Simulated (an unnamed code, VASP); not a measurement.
# Cross-check of MoSe2 between VASP and the unnamed code, part 2 of 2

Wanted: the spread between two codes on one cell, functional and k mesh. Of the first pair: The structure shown is the start of the unnamed-code relaxation below; VASP solves that cell, so the two are compared at the walk's first step.

VASP 6.6.1 and the unnamed code.

So far: Set-up; the unnamed code: relaxation, PBEsol; VASP: single point, PBEsol, start cell, pair 1.

## (3) VASP: single point, PBEsol, start cell, pair 1 (continued)

Level of this step: PBEsol, no spin polarisation; plane waves and PAW (Mo_sv, Se) (VASP).

Numbers of over 12 decimals in the logs are rounded to 6 here.

OUTCAR, selected parts (step 3):

```text
ion  position               nearest neighbor table
   1  0.000  0.000  0.318-   2 2.49   2 2.49   3 2.49   3 2.49   2 2.49   3 2.49
   2  0.333  0.667  0.264-   1 2.49   1 2.49   1 2.49
   3  0.333  0.667  0.371-   1 2.49   1 2.49   1 2.49

  LATTYP: Found a hexagonal cell.
 ALAT       =     3.2880000000
 C/A-ratio  =     9.2001216545

 Subroutine GETGRP returns: Found 12 space group operations
 (whereof  6 operations were pure point group operations)

The static configuration has the point symmetry C_3v.
 The point group associated with its full space group is D_3h.

 Found     10 irreducible k-points:

   k-points           NKPTS =     10   k-points in BZ     NKDIM =     10   number of bands    NBANDS=     19

   dimension x,y,z NGX =    24 NGY =   24 NGZ =  200
   dimension x,y,z NGXF=    48 NGYF=   48 NGZF=  400

   ENCUT  =  400.0 eV  29.40 Ry    5.42 a.u.   5.36  5.36 49.33*2*pi/ulx,y,z

   NELECT =      26.0000    total number of electrons

 k-points in reciprocal lattice and weights: Automatic mesh
   0.00000000  0.00000000  0.00000000       0.016
   0.12500000 -0.00000000  0.00000000       0.094
   0.25000000 -0.00000000  0.00000000       0.094
   0.37500000  0.00000000  0.00000000       0.094
   0.50000000 -0.00000000  0.00000000       0.047
   0.12500000  0.12500000  0.00000000       0.094
   0.25000000  0.12500000  0.00000000       0.188
   0.37500000  0.12500000  0.00000000       0.188
   0.25000000  0.25000000  0.00000000       0.094
   0.37500000  0.25000000  0.00000000       0.094

 dipolmoment           0.000000      0.000000      0.000001 electrons x Angstroem

 average (electrostatic) potential at core
       1 -84.2297       2 -60.8817       3 -60.8817

 E-fermi :  -2.2928

 k-point     1 :       0.0000    0.0000    0.0000
  band No.  band energies     occupation
    ...
      9      -5.4171      2.00000
     10      -4.7350      2.00000
     11      -4.3291      2.00000
     12      -4.3291      2.00000
     13      -3.1468      2.00000
     14      -0.0265      0.00000
     15      -0.0265      0.00000
     16       0.3373      0.00000
     17       0.3373      0.00000
     18       1.8660      0.00000
    ...

 k-point     2 :       0.1250   -0.0000    0.0000
  band No.  band energies     occupation
    ...
      9      -5.4742      2.00000
     10      -5.1940      2.00000
     11      -4.6645      2.00000
     12      -3.9390      2.00000
     13      -3.2588      2.00000
     14      -0.4883      0.00000
     15      -0.4453      0.00000
     16       0.0046      0.00000
     17       0.3099      0.00000
     18       2.2851      0.00000
    ...

 k-point     3 :       0.2500   -0.0000    0.0000
  band No.  band energies     occupation
    ...
      9      -6.4884      2.00000
     10      -5.3034      2.00000
     11      -4.6221      2.00000
     12      -4.2305      2.00000
     13      -3.7894      2.00000
     14      -0.9957      0.00000
     15      -0.6073      0.00000
     16      -0.3260      0.00000
     17       0.8867      0.00000
     18       3.0413      0.00000
    ...

  Total        0.4201251      0.4201253      2.5571721      0.0000000      0.0000000      0.0000000
  in kB        2.3766736      2.3766744     14.4660795      0.0000000      0.0000000      0.0000000
  external PRESSURE =       6.4064758 kB  Pullay stress =       0.0000000 kB

  energy-cutoff  :      400.00
  volume of cell :      283.22
      direct lattice vectors                 reciprocal lattice vectors
     3.288000000  0.000000000  0.000000000     0.304136253  0.175593118  0.000000000
    -1.644000000  2.847492000  0.000000000     0.000000000  0.351186237  0.000000000
     0.000000000  0.000000000 30.250000000     0.000000000  0.000000000  0.033057851

 POSITION                                       TOTAL-FORCE (eV/Angst)
 -----------------------------------------------------------------------------------
      0.00000      0.00000      9.61250         0.000000      0.000000      0.000000
     -0.00000      1.89833      8.00000        -0.000000     -0.000000     -0.829430
     -0.00000      1.89833     11.22500        -0.000000      0.000000      0.829430
 -----------------------------------------------------------------------------------
    total drift:                                0.000000      0.000007      0.000037

  FREE ENERGIE OF THE ION-ELECTRON SYSTEM (eV)
  ---------------------------------------------------
  free  energy   TOTEN  =       -21.5493107165 eV

  energy  without entropy=      -21.5493107053  energy(sigma->0) =      -21.54931071

 vacuum level on the upper side and lower side of the slab         2.429         2.429

 total charge
# of ion       s       p       d       tot
------------------------------------------
    1        2.287   6.203   4.019  12.509
    2        1.478   2.349   0.070   3.896
    3        1.478   2.349   0.070   3.896
--------------------------------------------------
tot          5.243  10.901   4.158  20.301

[... 3 further parts left out ...]
```

This run has no spin polarisation, so a moment on Mo, if there is one, isn't seen.

## (4) Comparison

Known differences besides the potentials themselves: the unnamed code cuts the interaction across the vacuum, VASP repeats the sheet with a dipole correction (LDIPOL); the data sets hold 46 valence electrons in the unnamed code (on its default PAW (the set named soft_2) files) and 26 in VASP; the cutoff is 420 eV in the unnamed code and 400 eV in VASP; the unnamed code makes its cores anew for this functional, VASP keeps those of its PBE data sets. Total energies have different zeros and are not compared.

Forces (eV/Å; atoms numbered as in POSCAR):

```csv
atom,"unnamed code x, y, z","VASP x, y, z"
Mo1,"0.000, 0.000, 0.000","0.000, 0.000, 0.000"
Se2,"0.000, 0.000, -0.775","0.000, 0.000, -0.829"
Se3,"0.000, 0.000, 0.775","0.000, 0.000, 0.829"
```

The forces differ by 26 meV/Å r.m.s., which is 6.6 % of the r.m.s. force of 0.391 eV/Å (both taken over all components). Where the cell holds vacuum, a pressure given here is an average over it and none of the material.

## (5) the unnamed code: relaxation, PBEsol

This run makes the geometry at which the two programs are then compared.

The structure compared here is the end of the unnamed-code relaxation.

This is the run of step 2 again, met here at its other cell.

## (6) VASP: single point, PBEsol, relaxed cell, pair 2

The same cell, functional, mesh and smearing now go to VASP, with its own data sets.

Contents of INCAR:

```
SYSTEM = MoSe2
PREC = Accurate
ENCUT = 400
EDIFF = 1E-06
NELM = 120
ISMEAR = -1
SIGMA = 0.05
LREAL = .FALSE.
ALGO = Normal
GGA = PS
NBANDS = 19
LASPH = .TRUE.
LORBIT = 11
LWAVE = .FALSE.
LCHARG = .FALSE.
ISIF = 2
LDIPOL = .TRUE.
IDIPOL = 3
DIPOL = 0.5 0.5 0.318
LVHAR = .TRUE.
GGA_COMPAT = .FALSE.
EFERMI = MIDGAP
NELMDL = -8
```

Contents of POSCAR:

```
MoSe2
1.0
    3.2676142764      0.0000000000      0.0000000000
   -1.6338071382      2.8298369731      0.0000000000
    0.0000000000      0.0000000000     30.2499998040
Mo Se
1 2
Direct
    0.0000000000      0.0000000000      0.3177685971
    0.3333333333      0.6666666667      0.2627864080
    0.3333333333      0.6666666667      0.3727507862
```

Contents of KPOINTS:

```
Automatic mesh
0
Gamma
8 8 1
0 0 0
```

PAW data sets: Mo_sv and Se (PBE family, release 64).

Started as:

```
$ mpirun -np 1 vasp_std
```

The program printed:

```text
[banner, memory and clock lines left out]
running    1 mpi-ranks, on    1 nodes
[...]
[... a notice as in an earlier step ...]

 LDA part: xc-table for (Slater+PW92), standard interpolation
 POSCAR, INCAR and KPOINTS ok, starting setup
[...]
entering main loop
       N       E                     dE             d eps       ncg     rms          rms(c)
DAV:   1     0.126759143097E+03    0.12676E+03   -0.11557E+04   540   0.828E+02
DAV:   2    -0.110452802420E+02   -0.13780E+03   -0.13409E+03   528   0.187E+02
DAV:   3    -0.225473566427E+02   -0.11502E+02   -0.11464E+02   538   0.496E+01
DAV:   4    -0.226702726177E+02   -0.12292E+00   -0.12197E+00   497   0.556E+00
[...]
DAV:  24    -0.215889775732E+02   -0.33491E-05   -0.75657E-08   336   0.850E-04    0.189E-04
DAV:  25    -0.215889788817E+02   -0.13086E-05   -0.13501E-08   283   0.385E-04    0.100E-04
DAV:  26    -0.215889792520E+02   -0.37032E-06   -0.28723E-09   256   0.227E-04
   1 F= -.21588979E+02 E0= -.21588979E+02  d E =-.851431E-08
```

Hardware: 1 MPI rank of Intel Xeon Platinum 8375C at 2.90GHz (Ice Lake), shared host.

From OUTCAR (step 6):

```text
  Total        0.0031966      0.0031966      0.0384638      0.0000000      0.0000000      0.0000000
  in kB        0.0183100      0.0183100      0.2203156      0.0000000      0.0000000      0.0000000
  external PRESSURE =       0.0856452 kB  Pullay stress =       0.0000000 kB

 POSITION                                       TOTAL-FORCE (eV/Angst)
 -----------------------------------------------------------------------------------
      0.00000      0.00000      9.61250        -0.000000      0.000000      0.000000
     -0.00000      1.88656      7.94929         0.000000      0.000000     -0.046675
     -0.00000      1.88656     11.27571         0.000000     -0.000000      0.046675
 -----------------------------------------------------------------------------------
    total drift:                                0.000000     -0.000000     -0.000006

  FREE ENERGIE OF THE ION-ELECTRON SYSTEM (eV)
  ---------------------------------------------------
  free  energy   TOTEN  =       -21.5889792520 eV

  energy  without entropy=      -21.5889792435  energy(sigma->0) =      -21.58897925

[... 1 part as in an earlier step ...]

[... 2 further parts left out ...]
[key lines of the parts left out:]
E-fermi :  -2.1425
```

## (7) Side by side

What differs besides the data sets and the points named for the pairs above, as far as they apply: the data sets hold 46 valence electrons in the unnamed code (on its default PAW (the set named soft_2) files) and 26 in VASP. Total energies have different zeros and are not compared.

Both answers:

```csv
quantity,unnamed code,VASP,difference
gap on the k mesh (eV),1.802,1.806,-0.003
```

Forces (eV/Å; atoms numbered as in POSCAR):

```csv
atom,"unnamed code x, y, z","VASP x, y, z"
Mo1,"0.000, 0.000, 0.000","0.000, 0.000, 0.000"
Se2,"0.000, 0.000, 0.003","0.000, 0.000, -0.047"
Se3,"0.000, 0.000, -0.003","0.000, 0.000, 0.047"
```

The forces differ by 23 meV/Å r.m.s., where the r.m.s. force is 0.001 eV/Å in the unnamed code and 0.022 eV/Å in VASP: the atoms lie near their places of rest in the unnamed code, so a percentage would say little (all taken over all components). A gap on the mesh is an upper bound, since the band edges may lie between its points. Where the cell holds vacuum, a pressure given here is an average over it and none of the material.

## (8) Summary of results

| Item | Value |
| --- | --- |
| r.m.s. force difference (single point, PBEsol, start cell, pair 1) | 6.6 % of the r.m.s. force |
| r.m.s. force difference (single point, PBEsol, relaxed cell, pair 2) | 23 meV/Å |

What this shows: The r.m.s. force difference is 6.6 % of the r.m.s. force (single point, PBEsol, start cell, pair 1), beyond the 3 % picked in this series as the mark of a large difference. The data sets hold unlike numbers of valence electrons (46 in the unnamed code and 26 in VASP), so part of the differences may come from the potentials. What causes the difference of the single point, PBEsol, start cell, pair 1 pair stays open here. What causes the difference of the single point, PBEsol, relaxed cell, pair 2 pair stays open here. How closely two codes agree says nothing of how well the functional describes the real material.

[Lines on the potential files, build, host, timing and source positions are cut from VASP's logs without a mark.]

[Logs are printed without paths, hosts, clocks, repeated set-up lines and the standing remarks that a program may print on its own settings, such as how far it seeks lower states.]

[Hosts, paths, dates, database ids (printed as entryN), source tags and the programs' standing remarks are cut or masked in the printed files.]

[VASP runs that did not converge can be left out without a line of their own.]
